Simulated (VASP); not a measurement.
# ZnPt (P4/mmm) in VASP: a series of runs, part 2 of 2

VASP 6.6.1.

### 3 Single point, PBEsol (14.11 Å³/atom)

This run uses another cell than the first one, of 14.11 Å³/atom.

INCAR

```
ALGO = Normal
EDIFF = 1E-6
ENCUT = 520
GGA = PS
ISIF = 2
ISMEAR = -1
LASPH = True
LCHARG = False
LREAL = False
LWAVE = False
NBANDS = 18
NELM = 100
PREC = Accurate
SIGMA = 0.05
```

KPOINTS

```
k-points
0
Gamma
  11 11 9
```

POSCAR

```
ZnPt
1.0
    2.8447779443      0.0000000000      0.0000000000
    0.0000000000      2.8447779443      0.0000000000
    0.0000000000      0.0000000000      3.4864422432
Zn Pt
1 1
Direct
    0.5000000000      0.5000000000      0.5000000000
    0.0000000000      0.0000000000      0.0000000000
```

Potentials or basis: VASP PAW PBE potentials, release 64 (Zn, Pt).

Run with:

```sh
> cat potpaw_PBE.64/Zn/POTCAR potpaw_PBE.64/Pt/POTCAR > POTCAR
> mpirun -np 1 vasp_std > vasp.out
```

OUTCAR:

```text
EDIFF = 1E-6
   ENCUT = 520
   GGA = PS
   ISIF = 2
   ISMEAR = -1
   LASPH = True
   LREAL = False
   NELM = 100
   PREC = Accurate

 ion  position               nearest neighbor table
   1  0.500  0.500  0.500-   2 2.66   2 2.66   2 2.66   2 2.66   2 2.66   2 2.66   2 2.66   2 2.66

   2  0.000  0.000  0.000-   1 2.66   1 2.66   1 2.66   1 2.66   1 2.66   1 2.66   1 2.66   1 2.66

  LATTYP: Found a simple tetragonal cell.
 ALAT       =     2.8447779443
 C/A-ratio  =     1.2255586592

  Lattice vectors:

 A1 = (   2.8447779443,   0.0000000000,   0.0000000000)
 A2 = (   0.0000000000,   2.8447779443,   0.0000000000)
 A3 = (   0.0000000000,   0.0000000000,   3.4864422432)

Analysis of symmetry for initial positions (statically):
=====================================================================
 Subroutine PRICEL returns:
 Original cell was already a primitive cell.

 Routine SETGRP: Setting up the symmetry group for a
 simple tetragonal supercell.

 Subroutine GETGRP returns: Found 16 space group operations
 (whereof 16 operations were pure point group operations)
 out of a pool of 16 trial point group operations.

The static configuration has the point symmetry D_4h.

Analysis of symmetry for dynamics (positions and initial velocities):
=====================================================================
 Subroutine PRICEL returns:
 Original cell was already a primitive cell.

 Routine SETGRP: Setting up the symmetry group for a
 simple tetragonal supercell.

 Subroutine GETGRP returns: Found 16 space group operations
 (whereof 16 operations were pure point group operations)
 out of a pool of 16 trial point group operations.

The dynamic configuration has the point symmetry D_4h.

 Subroutine INISYM returns: Found 16 space group operations
[... 111 lines left out ...]
   EFERMI =   0.00;   METHOD = LEGACY
   ISMEAR =    -1;   SIGMA  =   0.05  broadening in eV -4-tet -1-fermi 0-gaus
   EFERMI_NEDOS =   21; number of points for ismear=-14 and -15
   IALGO  =     38    algorithm
   IMIX   =      4    mixing-type and parameters
     AMIX     =   0.40;   BMIX     =  1.00
     AMIX_MAG =   1.60;   BMIX_MAG =  1.00
  volume/ion in A,a.u.               =      14.11        95.20
  Fermi-wavevector in a.u.,A,eV,Ry     =   1.506801  2.847442 30.891350  2.270450
  Thomas-Fermi vector in A             =   2.617471
   LORBIT       =      0    0 simple, 1 ext, 2 COOP (PROOUT), +10 PAW based schemes
   GGA     = PS    functional components
   LHFCALC =     F    Hartree Fock is set to
   AEXX    =    0.0000 exact exchange contribution
   IVDW    =     0    specifies the selected vdW correction
   LEPSILON=     F    determine dielectric tensor
   LRPA    =     F    only Hartree local field effects (RPA)
 non-spin polarized calculation
  energy-cutoff  :      520.00
  volume of cell :       28.21
 maximum number of plane-waves:       781
 NGX is ok and might be reduce to    24
   NGX = 11   NGY = 11   NGZ = 13

 number of electron      22.0000018 magnetization

 Free energy of the ion-electron system (eV)
  ---------------------------------------------------
  ext. energy  EPLUGINS =         0.00000000
  ---------------------------------------------------
  free energy    TOTEN  =        -9.67591039 eV

  energy without entropy =       -9.67055767  energy(sigma->0) =       -9.67323403

 E-fermi :   7.4081     XC(G=0): -13.0886

 val. band max:        7.3806363760   @ k =   0.4545   0.4545   0.1111
 cond. band min:       7.4150187989   @ k =   0.4545   0.4545   0.3333
 fundamental gap:      0.0343824229
 Fermi energy:         7.4080944401

 k-point     1 :       0.0000    0.0000    0.0000
  band No.  band energies     occupation
      1      -3.1173      2.00000
      2      -0.3160      2.00000
      3      -0.2517      2.00000
      4       0.5448      2.00000
      5       0.5448      2.00000
      6       0.7890      2.00000
[... 481 lines left out ...]
      5       0.5898      2.00000
      6       0.7379      2.00000
[... 10 lines left out ...]
     17      24.6661      0.00000
     18      25.7992      0.00000

 [... further k-points ...]

------------------------ aborting loop because EDIFF is reached ----------------------------------------

  FORCE on cell =-STRESS in cart. coord.  units (eV):
  Direction    XX          YY          ZZ          XY          YZ          ZX
  --------------------------------------------------------------------------------------
  -------------------------------------------------------------------------------------
  Total       -0.3045728     -0.3045728     -0.3083515      0.0000000     -0.0000000      0.0000000
  in kB      -17.2950754    -17.2950754    -17.5096501      0.0000000     -0.0000000      0.0000000
  external PRESSURE =     -17.3666003 kB  Pullay stress =       0.0000000 kB

 VOLUME and BASIS-vectors are now :
 -----------------------------------------------------------------------------
  energy-cutoff  :      520.00
  volume of cell :       28.21
      direct lattice vectors                 reciprocal lattice vectors
     2.844777944  0.000000000  0.000000000     0.351521286  0.000000000  0.000000000
     0.000000000  2.844777944  0.000000000     0.000000000  0.351521286  0.000000000
     0.000000000  0.000000000  3.486442243     0.000000000  0.000000000  0.286825345

 POSITION                                       TOTAL-FORCE (eV/Angst)
 -----------------------------------------------------------------------------------
      1.42239      1.42239      1.74322         0.000000      0.000000      0.000000
      0.00000      0.00000      0.00000         0.000000      0.000000      0.000000
 -----------------------------------------------------------------------------------
    total drift:                                0.000000      0.000000     -0.000000

  FREE ENERGIE OF THE ION-ELECTRON SYSTEM (eV)
  ---------------------------------------------------
  free  energy   TOTEN  =        -9.6759103898 eV

  energy  without entropy=       -9.6705576740  energy(sigma->0) =       -9.67323403
```

Run time: 35 s. Hardware: 1 thread of Intel Xeon Platinum 8175M at 2.50GHz (Skylake/Cascade Lake), shared host; peak memory 0.18 GiB.

What came out:

```yaml
Free_energy: -9.6759 eV
Pressure: -1.7 GPa
Band_gap_on_the_k_mesh: zero (bands 11 and 12 overlap by 4.30 eV)
```

Caveat: the PAW data sets were made with another functional, which shifts forces and pressure a little; spin-orbit coupling is left out, which moves the levels of the heavy elements.

### 4 Single point, PBEsol (14.54 Å³/atom)

This run uses another cell than the first one, of 14.54 Å³/atom.

INCAR

```
SYSTEM = ZnPt
PREC = Accurate
ENCUT = 520
EDIFF = 1E-6
ISMEAR = -1
SIGMA = 0.05
LREAL = .False.
LASPH = .True.
NELM = 60
ALGO = Normal
ISIF = 2
LWAVE = .False.
LCHARG = .True.
GGA = PS
LELF = .True.
LVHAR = .True.
NBANDS = 18
```

KPOINTS

```
regular mesh
0
Gamma
  11 11 9
  0 0 0
```

POSCAR

```
ZnPt
1.0
    2.8735150201      0.0000000000      0.0000000000
    0.0000000000      2.8735150201      0.0000000000
    0.0000000000      0.0000000000      3.5216612152
Zn Pt
1 1
Direct
    0.5000000000      0.5000000000      0.5000000000
    0.0000000000      0.0000000000      0.0000000000
```

Potentials or basis: VASP PAW PBE potentials, release 64 (Zn, Pt).

Run with:

```sh
> cat potpaw_PBE.64/Zn/POTCAR potpaw_PBE.64/Pt/POTCAR > POTCAR
> mpirun -np 1 vasp_std > vasp.out
```

OUTCAR:

```text
SYSTEM = ZnPt
   PREC = Accurate
   ENCUT = 520
   EDIFF = 1E-6
   ISMEAR = -1
   LREAL = .False.
   LASPH = .True.
   NELM = 60
   ISIF = 2
   GGA = PS

 ion  position               nearest neighbor table
   1  0.500  0.500  0.500-   2 2.69   2 2.69   2 2.69   2 2.69   2 2.69   2 2.69   2 2.69   2 2.69

   2  0.000  0.000  0.000-   1 2.69   1 2.69   1 2.69   1 2.69   1 2.69   1 2.69   1 2.69   1 2.69

  LATTYP: Found a simple tetragonal cell.
 ALAT       =     2.8735150201
[... 695 lines left out ...]
------------------------ aborting loop because EDIFF is reached ----------------------------------------

  FORCE on cell =-STRESS in cart. coord.  units (eV):
  Direction    XX          YY          ZZ          XY          YZ          ZX
  --------------------------------------------------------------------------------------
  -------------------------------------------------------------------------------------
  Total       -1.3267309     -1.3267309     -1.2866721      0.0000000      0.0000000      0.0000000
  in kB      -73.1002565    -73.1002565    -70.8930959      0.0000000      0.0000000      0.0000000
  external PRESSURE =     -72.3645363 kB  Pullay stress =       0.0000000 kB

 VOLUME and BASIS-vectors are now :
 -----------------------------------------------------------------------------
  energy-cutoff  :      520.00
  volume of cell :       29.08
      direct lattice vectors                 reciprocal lattice vectors
     2.873515020  0.000000000  0.000000000     0.348005837  0.000000000  0.000000000
     0.000000000  2.873515020  0.000000000     0.000000000  0.348005837  0.000000000
     0.000000000  0.000000000  3.521661215     0.000000000  0.000000000  0.283956900

 POSITION                                       TOTAL-FORCE (eV/Angst)
 -----------------------------------------------------------------------------------
      1.43676      1.43676      1.76083         0.000000      0.000000      0.000000
      0.00000      0.00000      0.00000         0.000000      0.000000      0.000000
 -----------------------------------------------------------------------------------
    total drift:                                0.000000      0.000000     -0.000000

  FREE ENERGIE OF THE ION-ELECTRON SYSTEM (eV)
  ---------------------------------------------------
  free  energy   TOTEN  =        -9.6517956857 eV

  energy  without entropy=       -9.6461796612  energy(sigma->0) =       -9.64898767
```

OSZICAR:

```text
N       E                     dE             d eps       ncg     rms          rms(c)
DAV:   1     0.118102702275E+03    0.11810E+03   -0.10999E+04  3940   0.164E+03
DAV:   2    -0.477236757063E+01   -0.12288E+03   -0.11608E+03  3898   0.303E+02
DAV:   3    -0.100774227716E+02   -0.53051E+01   -0.52588E+01  4282   0.663E+01
DAV:   4    -0.101259613149E+02   -0.48539E-01   -0.48518E-01  4134   0.553E+00
DAV:   5    -0.101265878309E+02   -0.62652E-03   -0.62650E-03  4128   0.689E-01    0.986E+00
DAV:   6    -0.970023027029E+01    0.42636E+00   -0.11122E+00  4254   0.189E+01    0.511E+00
DAV:   7    -0.966228211762E+01    0.37948E-01   -0.45689E-02  5248   0.316E+00    0.238E+00
DAV:   8    -0.965206537401E+01    0.10217E-01   -0.14724E-02  4250   0.131E+00    0.229E-01
DAV:   9    -0.965182052890E+01    0.24485E-03   -0.74721E-04  4636   0.740E-01    0.925E-02
DAV:  10    -0.965179606458E+01    0.24464E-04   -0.15404E-04  4020   0.988E-02    0.228E-02
DAV:  11    -0.965179568572E+01    0.37886E-06   -0.80970E-06  4260   0.313E-02
   1 F= -.96517957E+01 E0= -.96489877E+01  d E =-.561602E-02
```

stdout:

```text
POSCAR found type information on POSCAR ZnPt
 POSCAR found :  2 types and       2 ions
 scaLAPACK will be used
 -----------------------------------------------------------------------------
|                                                                             |
|                                                                             |
|     You enforced a specific xc type in the INCAR file but a different       |
|     I HOPE YOU KNOW WHAT YOU ARE DOING!                                     |
|                                                                             |
 -----------------------------------------------------------------------------

 LDA part: xc-table for (Slater+PW92), standard interpolation
 POSCAR, INCAR and KPOINTS ok, starting setup
 FFT: planning ... GRIDC
 FFT: planning ... GRID_SOFT
 FFT: planning ... GRID
 WAVECAR not read
 entering main loop
```

Wall time 34 s (1 thread of Intel Xeon Platinum 8175M at 2.50GHz (Skylake/Cascade Lake), shared host); peak memory 0.19 GiB.

What came out:

```
Free energy            : -9.6518 eV
Pressure               : -7.2 GPa
Band gap on the k mesh : zero (bands 11 and 12 overlap by 4.16 eV)
```

Levels at points of the mesh, in eV from the Fermi level:
| k point | band 7 | band 8 | band 9 | band 10 | band 11 | band 12 | band 13 | band 14 | band 15 | band 16 |
| --- | --- | --- | --- | --- | --- | --- | --- | --- | --- | --- |
| (0.00, 0.00, 0.00) | -4.45 | -3.85 | -1.42 | -1.42 | -0.85 | 2.50 | 8.39 | 8.39 | 8.82 | 15.12 |

Caveat: the cell stands under tension; the PAW data sets were made with another functional, which shifts forces and pressure a little; spin-orbit coupling is left out, which moves the levels of the heavy elements.

### 5 Single point, PBEsol (14.97 Å³/atom)

This run uses another cell than the first one, of 14.97 Å³/atom.

INCAR

```
PREC     = Accurate       # precision mode
ENCUT    = 520            # plane-wave cutoff, eV
EDIFF    = 1E-6           # SCF threshold, eV
ISMEAR   = -1             # smearing method
SIGMA    = 0.05           # smearing width, eV
LREAL    = F              # projectors in reciprocal space
LASPH    = T              # aspherical terms in the spheres
NELM     = 100            # most SCF steps
ALGO     = Normal         # electronic algorithm
ISIF     = 2              # what is computed and relaxed
LWAVE    = F              # write WAVECAR
LCHARG   = T              # write CHGCAR
GGA      = PS             # functional
LELF     = T              # ELF
LVHAR    = T            
NBANDS   = 18             # bands
```

KPOINTS

```
regular mesh
0
Gamma
  11 11 9
```

POSCAR

```
ZnPt
1.0
    2.9016885325      0.0000000000      0.0000000000
    0.0000000000      2.9016885325      0.0000000000
    0.0000000000      0.0000000000      3.5561895074
Zn Pt
1 1
Direct
    0.5000000000      0.5000000000      0.5000000000
    0.0000000000      0.0000000000      0.0000000000
```

Run with:

```sh
> cat potpaw_PBE.64/Zn/POTCAR potpaw_PBE.64/Pt/POTCAR > POTCAR
> mpirun -np 1 vasp_std > vasp.out
```

Run time: 35 s. Hardware: 1 thread of Intel Xeon Platinum 8175M at 2.50GHz (Skylake/Cascade Lake), shared host; peak memory 0.19 GiB.

Results (log left out):

| Quantity | Value |
| --- | --- |
| Free energy | -9.6012 eV |
| Pressure | -11.7 GPa |
| Band gap on the k mesh | zero (bands 11 and 12 overlap by 4.01 eV) |

Stress tensor (GPa, compression positive):
```
-11.81   0.00   0.00
  0.00 -11.81   0.00
  0.00   0.00 -11.42
```

Levels at points of the mesh, in eV from the Fermi level:
```csv
k point,band 8,band 9,band 10,band 11,band 12,band 13,band 14,band 15
"(0.00, 0.00, 0.00)",-3.74,-1.39,-1.39,-0.84,2.51,8.29,8.29,8.50
```

Caveat: the cell stands under tension; the PAW data sets were made with another functional, which shifts forces and pressure a little; spin-orbit coupling is left out, which moves the levels of the heavy elements.

### 6 Summary

```tsv
cell	gap on the mesh (eV)	pressure (GPa)
a = 2.806, b = 2.806, c = 3.438 Å, 2 atoms	none	7.3
a = 2.845, b = 2.845, c = 3.486 Å, 2 atoms	none	-1.7
a = 2.874, b = 2.874, c = 3.522 Å, 2 atoms	none	-7.2
a = 2.902, b = 2.902, c = 3.556 Å, 2 atoms	none	-11.7
```

Alike in all rows: task single point; level PBEsol; potentials or basis VASP PAW PBE potentials, release 64 (Zn, Pt); no spin polarisation; k mesh 11 × 11 × 9; cutoff (eV) 520; smearing fermi-dirac 0.05 eV.

Caveats: the PAW data sets were made with another functional, which shifts forces and pressure a little; spin-orbit coupling is left out, which moves the levels of the heavy elements; the cell stands under tension (at least some runs); the cell stands under pressure (at least some runs).

Total energies depend on the potentials used, so only differences within one code and one set of settings carry meaning.

The gap in the log of VASP goes by the Fermi energy; the results here count the filled bands.